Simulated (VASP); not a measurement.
# NaWO3 (Pm-3m) in VASP: notebook, part 2 of 2

VASP 6.6.1. Earlier steps stand in the parts before.

### Step 4. Single point, PBEsol (strain +0.015 along x and y, +0.015 along z)

INCAR reads:

```
SYSTEM = NaWO3
PREC = Accurate
ENCUT = 520
EDIFF = 1E-7
ISMEAR = 0
SIGMA = 0.15
LREAL = .False.
LASPH = .True.
NELM = 80
ALGO = Fast
ISIF = 2
LWAVE = .False.
LCHARG = .False.
GGA = PS
NBANDS = 28
```

KPOINTS reads:

```
regular mesh
0
Gamma
  12 12 12
  0 0 0
```

POSCAR reads:

```
NaWO3
1.0
    3.9077500000      0.0000000000      0.0000000000
    0.0000000000      3.9077500000      0.0000000000
    0.0000000000      0.0000000000      3.9077500000
Na W O
1 1 3
Direct
    0.0000000000      0.0000000000      0.0000000000
    0.5000000000      0.5000000000      0.5000000000
    0.5000000000      0.5000000000      0.0000000000
    0.0000000000      0.5000000000      0.5000000000
    0.5000000000      0.0000000000      0.5000000000
```

Potentials or basis: VASP PAW PBE potentials, release 64 (Na_pv, W_sv, O).

Launch:

```console
$ cat potpaw_PBE.64/Na_pv/POTCAR potpaw_PBE.64/W_sv/POTCAR potpaw_PBE.64/O/POTCAR > POTCAR
$ mpirun -np 1 vasp_std > vasp.out
```

OUTCAR:

```text
SYSTEM = NaWO3
   PREC = Accurate
   ENCUT = 520
   EDIFF = 1E-7
   ISMEAR = 0
   LREAL = .False.
   LASPH = .True.
   NELM = 80
   ISIF = 2
   GGA = PS

 ion  position               nearest neighbor table
   1  0.000  0.000  0.000-
   2  0.500  0.500  0.500-   3 1.95   4 1.95   5 1.95   3 1.95   5 1.95   4 1.95
   3  0.500  0.500  0.000-   2 1.95   2 1.95
   4  0.000  0.500  0.500-   2 1.95   2 1.95
   5  0.500  0.000  0.500-   2 1.95   2 1.95

  LATTYP: Found a simple cubic cell.
 ALAT       =     3.9077500000

  Lattice vectors:

 A1 = (   3.9077500000,   0.0000000000,   0.0000000000)
 A2 = (   0.0000000000,   3.9077500000,   0.0000000000)
 A3 = (   0.0000000000,   0.0000000000,   3.9077500000)

Analysis of symmetry for initial positions (statically):
=====================================================================
 Subroutine PRICEL returns:
 Original cell was already a primitive cell.

 Routine SETGRP: Setting up the symmetry group for a
 simple cubic supercell.

 Subroutine GETGRP returns: Found 48 space group operations
 (whereof 48 operations were pure point group operations)
 out of a pool of 48 trial point group operations.

The static configuration has the point symmetry O_h .

Analysis of symmetry for dynamics (positions and initial velocities):
=====================================================================
 Subroutine PRICEL returns:
 Original cell was already a primitive cell.

 Routine SETGRP: Setting up the symmetry group for a
 simple cubic supercell.

 Subroutine GETGRP returns: Found 48 space group operations
 (whereof 48 operations were pure point group operations)
 out of a pool of 48 trial point group operations.

The dynamic configuration has the point symmetry O_h .

 Subroutine INISYM returns: Found 48 space group operations
 (whereof 48 operations are pure point group operations),
 and found     1 'primitive' translations

----------------------------------------------------------------------------------------

                                     Primitive cell

  volume of cell :      59.6733

  direct lattice vectors                    reciprocal lattice vectors
     3.907750000  0.000000000  0.000000000     0.255901734  0.000000000  0.000000000
     0.000000000  3.907750000  0.000000000     0.000000000  0.255901734  0.000000000
     0.000000000  0.000000000  3.907750000     0.000000000  0.000000000  0.255901734

  length of vectors
     3.907750000  3.907750000  3.907750000     0.255901734  0.255901734  0.255901734

  position of ions in fractional coordinates (direct lattice)
     0.000000000  0.000000000  0.000000000
     0.500000000  0.500000000  0.500000000
     0.500000000  0.500000000  0.000000000
     0.000000000  0.500000000  0.500000000
     0.500000000  0.000000000  0.500000000

  ion indices of the primitive-cell ions
   primitive index   ion index
                 1           1
                 2           2
                 3           3
                 4           4
                 5           5

----------------------------------------------------------------------------------------

[... 25 lines left out ...]
            Coordinates               Weight
  0.000000  0.000000  0.000000      1.000000
  0.083333  0.000000  0.000000      6.000000
  0.166667  0.000000  0.000000      6.000000
  0.250000  0.000000  0.000000      6.000000
  0.333333  0.000000  0.000000      6.000000
  0.416667  0.000000  0.000000      6.000000
[... 16 lines left out ...]
  0.333333  0.333333  0.000000     12.000000
  0.416667  0.333333  0.000000     24.000000
 [... further k-points ...]
   k-points           NKPTS =     84   k-points in BZ     NKDIM =     84   number of bands    NBANDS=     28
   number of dos      NEDOS =    301   number of ions     NIONS =      5
   total plane-waves  NPLWV =  27000
   dimension x,y,z NGX =    30 NGY =   30 NGZ =   30
   dimension x,y,z NGXF=    60 NGYF=   60 NGZF=   60
   ions per type =               1   1   3
   NGX,Y,Z   is equivalent  to a cutoff of  12.76, 12.76, 12.76 a.u.
   NGXF,Y,Z  is equivalent  to a cutoff of  25.53, 25.53, 25.53 a.u.
 SYSTEM =  NaWO3
   PREC   = accura    normal or accurate (medium, high low for compatibility)
   ISTART =      0    job   : 0-new  1-cont  2-samecut
   ICHARG =      2    charge: 1-file 2-atom 10-const
   ISPIN  =      1    spin polarized calculation?
   LNONCOLLINEAR =      F non collinear calculations
   LSORBIT =      F    spin-orbit coupling
   LASPH  =      T    aspherical Exc in radial PAW
   ENCUT  =  520.0 eV  38.22 Ry    6.18 a.u.   7.27  7.27  7.27*2*pi/ulx,y,z
   NELM   =     80;   NELMIN=  2; NELMDL= -5     # of ELM steps
   EDIFF  = 0.1E-06   stopping-criterion for ELM
   LREAL  =      F    real-space projection
   EDIFFG = 0.1E-05   stopping-criterion for IOM
   NSW    =      0    number of steps for IOM
   IBRION =     -1    ionic relax: 0-MD 1-quasi-New 2-CG
   NFREE  =      0    steps in history (QN), initial steepest desc. (CG)
   ISIF   =      2    stress and relaxation
   ISYM   =      2    0-nonsym 1-usesym 2-fastsym
   POTIM  = 0.5000    time-step for ionic-motion
   TEBEG  =    0.0;   TEEND  =   0.0 temperature during run
   PSTRESS=    0.0 pullay stress
   NELECT =      39.0000    total number of electrons
   NUPDOWN=      -1.0000    fix difference up-down
   EMIN   =  10.00;   EMAX   =-10.00  energy-range for DOS
   EFERMI =   0.00;   METHOD = LEGACY
   ISMEAR =     0;   SIGMA  =   0.15  broadening in eV -4-tet -1-fermi 0-gaus
   EFERMI_NEDOS =   21; number of points for ismear=-14 and -15
   IALGO  =     68    algorithm
   IMIX   =      4    mixing-type and parameters
     AMIX     =   0.40;   BMIX     =  1.00
     AMIX_MAG =   1.60;   BMIX_MAG =  1.00
  volume/ion in A,a.u.               =      11.93        80.54
  Fermi-wavevector in a.u.,A,eV,Ry     =   1.420702  2.684737 27.461912  2.018394
  Thomas-Fermi vector in A             =   2.541589
   LORBIT       =      0    0 simple, 1 ext, 2 COOP (PROOUT), +10 PAW based schemes
   GGA     = PS    functional components
   LHFCALC =     F    Hartree Fock is set to
   AEXX    =    0.0000 exact exchange contribution
   IVDW    =     0    specifies the selected vdW correction
   LEPSILON=     F    determine dielectric tensor
   LRPA    =     F    only Hartree local field effects (RPA)
 non-spin polarized calculation
 RMM-DIIS sequential band-by-band and
 Gauss-broadening in eV      SIGMA  =   0.15
  energy-cutoff  :      520.00
  volume of cell :       59.67
 maximum number of plane-waves:      1640
 NGX is ok and might be reduce to    30
   NGX = 15   NGY = 15   NGZ = 15

 number of electron      39.0000029 magnetization

 Free energy of the ion-electron system (eV)
  ---------------------------------------------------
  ext. energy  EPLUGINS =         0.00000000
  ---------------------------------------------------
  free energy    TOTEN  =       -41.63124058 eV

  energy without entropy =      -41.62245104  energy(sigma->0) =      -41.62684581

 E-fermi :   5.7243     XC(G=0): -10.8822

 val. band max:        5.7051931749   @ k =   0.5000   0.1667   0.1667
 cond. band min:       5.7472318425   @ k =   0.1667   0.1667   0.1667
 fundamental gap:      0.0420386676
 Fermi energy:         5.7242670772

 k-point     1 :       0.0000    0.0000    0.0000
  band No.  band energies     occupation
      1     -70.5021      2.00000
      2     -34.7427      2.00000
      3     -34.7427      2.00000
      4     -34.7427      2.00000
      5     -18.6560      2.00000
      6     -18.6560      2.00000
[... 733 lines left out ...]
     27      14.1829      0.00000
     28      15.5172      0.00000

 [... further k-points ...]

------------------------ aborting loop because EDIFF is reached ----------------------------------------

  FORCE on cell =-STRESS in cart. coord.  units (eV):
  Direction    XX          YY          ZZ          XY          YZ          ZX
  --------------------------------------------------------------------------------------
  -------------------------------------------------------------------------------------
  Total       -1.5313070     -1.5313070     -1.5313070      0.0000000      0.0000000     -0.0000000
  in kB      -41.1142665    -41.1142665    -41.1142665      0.0000000      0.0000000     -0.0000000
  external PRESSURE =     -41.1142665 kB  Pullay stress =       0.0000000 kB

 VOLUME and BASIS-vectors are now :
 -----------------------------------------------------------------------------
  energy-cutoff  :      520.00
  volume of cell :       59.67
      direct lattice vectors                 reciprocal lattice vectors
     3.907750000  0.000000000  0.000000000     0.255901734  0.000000000  0.000000000
     0.000000000  3.907750000  0.000000000     0.000000000  0.255901734  0.000000000
     0.000000000  0.000000000  3.907750000     0.000000000  0.000000000  0.255901734

 POSITION                                       TOTAL-FORCE (eV/Angst)
 -----------------------------------------------------------------------------------
      0.00000      0.00000      0.00000         0.000000      0.000000      0.000000
      1.95388      1.95388      1.95388         0.000000      0.000000      0.000000
      1.95388      1.95388      0.00000         0.000000      0.000000      0.000000
      0.00000      1.95388      1.95388         0.000000      0.000000      0.000000
      1.95388      0.00000      1.95388         0.000000      0.000000      0.000000
 -----------------------------------------------------------------------------------
    total drift:                                0.000000      0.000000     -0.000000

  FREE ENERGIE OF THE ION-ELECTRON SYSTEM (eV)
  ---------------------------------------------------
  free  energy   TOTEN  =       -41.6312405773 eV

  energy  without entropy=      -41.6224510396  energy(sigma->0) =      -41.62684581
```

OSZICAR:

```text
N       E                     dE             d eps       ncg     rms          rms(c)
DAV:   1     0.430619356380E+03    0.43062E+03   -0.21641E+04  4964   0.159E+03
DAV:   2    -0.123548861481E+02   -0.44297E+03   -0.42664E+03  5128   0.470E+02
DAV:   3    -0.476995848348E+02   -0.35345E+02   -0.34814E+02  5524   0.133E+02
DAV:   4    -0.484327115469E+02   -0.73313E+00   -0.72975E+00  5516   0.204E+01
DAV:   5    -0.484426858444E+02   -0.99743E-02   -0.99707E-02  5588   0.252E+00    0.411E+01
RMM:   6    -0.418691659976E+02    0.65735E+01   -0.19286E+01  5591   0.231E+01    0.134E+01
RMM:   7    -0.416807918495E+02    0.18837E+00   -0.11075E+00  6099   0.652E+00    0.886E+00
RMM:   8    -0.416385577364E+02    0.42234E-01   -0.33333E-01  6043   0.399E+00    0.142E+00
RMM:   9    -0.416315355939E+02    0.70221E-02   -0.59541E-02  7175   0.147E+00    0.433E-01
RMM:  10    -0.416312316570E+02    0.30394E-03   -0.13705E-02  6291   0.730E-01    0.271E-01
RMM:  11    -0.416314115181E+02   -0.17986E-03   -0.39695E-03  7099   0.366E-01    0.109E-01
RMM:  12    -0.416313129789E+02    0.98539E-04   -0.13248E-03  6268   0.234E-01    0.675E-02
RMM:  13    -0.416312393660E+02    0.73613E-04   -0.12573E-04  6907   0.869E-02    0.149E-02
RMM:  14    -0.416312397674E+02   -0.40135E-06   -0.32261E-05  6937   0.364E-02    0.652E-03
RMM:  15    -0.416312405467E+02   -0.77935E-06   -0.43636E-06  6967   0.167E-02    0.378E-03
RMM:  16    -0.416312406594E+02   -0.11267E-06   -0.42343E-06  5979   0.117E-02    0.289E-03
RMM:  17    -0.416312405773E+02    0.82106E-07   -0.36573E-07  5665   0.517E-03
   1 F= -.41631241E+02 E0= -.41626846E+02  d E =-.878954E-02
```

It took 2.7 min on 1 thread of Oxide Virtual Turin-like, shared host; peak memory 0.22 GiB.

What came out:

| Item | Value |
| --- | --- |
| Free energy | -41.6312 eV |
| Pressure | -4.1 GPa |
| Band gap on the k mesh | zero (an odd number of electrons rules out a gap without spin polarisation) |

Levels at points of the mesh, in eV from the Fermi level:
```csv
k point,band 16,band 17,band 18,band 19,band 20,band 21,band 22,band 23
"(0.00, 0.00, 0.00)",-3.99,-3.73,-3.73,-3.73,-1.53,-1.53,-1.53,2.14
"(0.50, 0.00, 0.00)",-5.42,-4.37,-3.81,-3.81,-1.45,1.53,1.53,3.06
"(0.50, 0.50, 0.00)",-4.84,-4.82,-4.82,-2.87,1.57,1.57,2.83,4.21
"(0.50, 0.50, 0.50)",-7.86,-2.85,-2.85,-2.85,2.87,2.87,2.87,4.81
```

Caveat: the cell differs from its parent crystal (strain +0.015 along x and y, +0.015 along z); the cell stands under tension; the PAW data sets were made with another functional, which shifts forces and pressure a little; spin-orbit coupling is left out, which moves the levels of the heavy elements; an odd number of electrons without spin polarisation forces a metal; a magnetic or distorted state may lie lower.

### Step 5. Single point, PBEsol (strain +0.030 along x and y, +0.030 along z)

INCAR reads:

```
  ALGO = Fast
  EDIFF = 1E-6
  ENCUT = 520
  GGA = PS
  ISIF = 2
  ISMEAR = 0
  LASPH = T
  LCHARG = T
  LELF = T
  LREAL = F
  LVHAR = T
  LWAVE = F
  NBANDS = 28
  NELM = 100
  PREC = Accurate
  SIGMA = 0.15
```

KPOINTS reads:

```
k-points
0
Gamma
  12 12 12
```

POSCAR, as its differences from that of step 4:

```diff
@@ -2,5 +2,5 @@
 1.0
-    3.9077500000      0.0000000000      0.0000000000
-    0.0000000000      3.9077500000      0.0000000000
-    0.0000000000      0.0000000000      3.9077500000
+    3.9655000000      0.0000000000      0.0000000000
+    0.0000000000      3.9655000000      0.0000000000
+    0.0000000000      0.0000000000      3.9655000000
 Na W O
```

Launch:

```console
$ cat potpaw_PBE.64/Na_pv/POTCAR potpaw_PBE.64/W_sv/POTCAR potpaw_PBE.64/O/POTCAR > POTCAR
$ mpirun -np 1 vasp_std > vasp.out
```

It took 1.8 min on 1 thread of Oxide Virtual Turin-like, shared host; peak memory 0.23 GiB.

It converged, with:

```
Free energy            : -41.4946 eV
Pressure               : -12.3 GPa
Band gap on the k mesh : zero (an odd number of electrons rules out a gap without spin polarisation)
```

Levels at points of the mesh, in eV from the Fermi level:
| k point | band 15 | band 16 | band 17 | band 18 | band 19 | band 20 | band 21 | band 22 | band 23 | band 24 |
| --- | --- | --- | --- | --- | --- | --- | --- | --- | --- | --- |
| (0.00, 0.00, 0.00) | -3.76 | -3.76 | -3.56 | -3.56 | -3.56 | -1.44 | -1.44 | -1.44 | 2.11 | 2.74 |
| (0.50, 0.00, 0.00) | -5.24 | -5.19 | -4.10 | -3.62 | -3.62 | -1.37 | 1.43 | 1.43 | 2.75 | 4.45 |
| (0.50, 0.50, 0.00) | -5.66 | -4.73 | -4.55 | -4.55 | -2.71 | 1.46 | 1.46 | 2.64 | 3.82 | 6.51 |
| (0.50, 0.50, 0.50) | -7.44 | -7.44 | -2.69 | -2.69 | -2.69 | 2.67 | 2.67 | 2.67 | 4.87 | 8.80 |

Caveat: the cell differs from its parent crystal (strain +0.030 along x and y, +0.030 along z); the cell stands under tension; the PAW data sets were made with another functional, which shifts forces and pressure a little; spin-orbit coupling is left out, which moves the levels of the heavy elements; an odd number of electrons without spin polarisation forces a metal; a magnetic or distorted state may lie lower.

### Step 6. Summary

```tsv
cell	further INCAR settings	gap on the mesh (eV)	pressure (GPa)
a = 3.735 Å, 5 atoms	ALGO = Fast; EDIFF = 1e-06; NBANDS = 28	none	34.1
a = 3.792 Å, 5 atoms	ALGO = Fast; EDIFF = 1e-06; NBANDS = 28	none	18.7
a = 3.908 Å, 5 atoms	ALGO = Fast; EDIFF = 1e-07; NBANDS = 28	none	-4.1
a = 3.966 Å, 5 atoms	ALGO = Fast; EDIFF = 1e-06; NBANDS = 28	none	-12.3
```

Alike in all rows: task single point; level PBEsol; potentials or basis VASP PAW PBE potentials, release 64 (Na_pv, W_sv, O); no spin polarisation; k mesh 12 × 12 × 12; cutoff (eV) 520; smearing gaussian 0.15 eV.

Caveats: the PAW data sets were made with another functional, which shifts forces and pressure a little; spin-orbit coupling is left out, which moves the levels of the heavy elements; an odd number of electrons without spin polarisation forces a metal; a magnetic or distorted state may lie lower; the cell stands under pressure (at least some runs); the cell stands under tension (at least some runs).

Total energies depend on the potentials used, so only differences within one code and one set of settings carry meaning.

The gap in the log of VASP goes by the Fermi energy; the results here count the filled bands.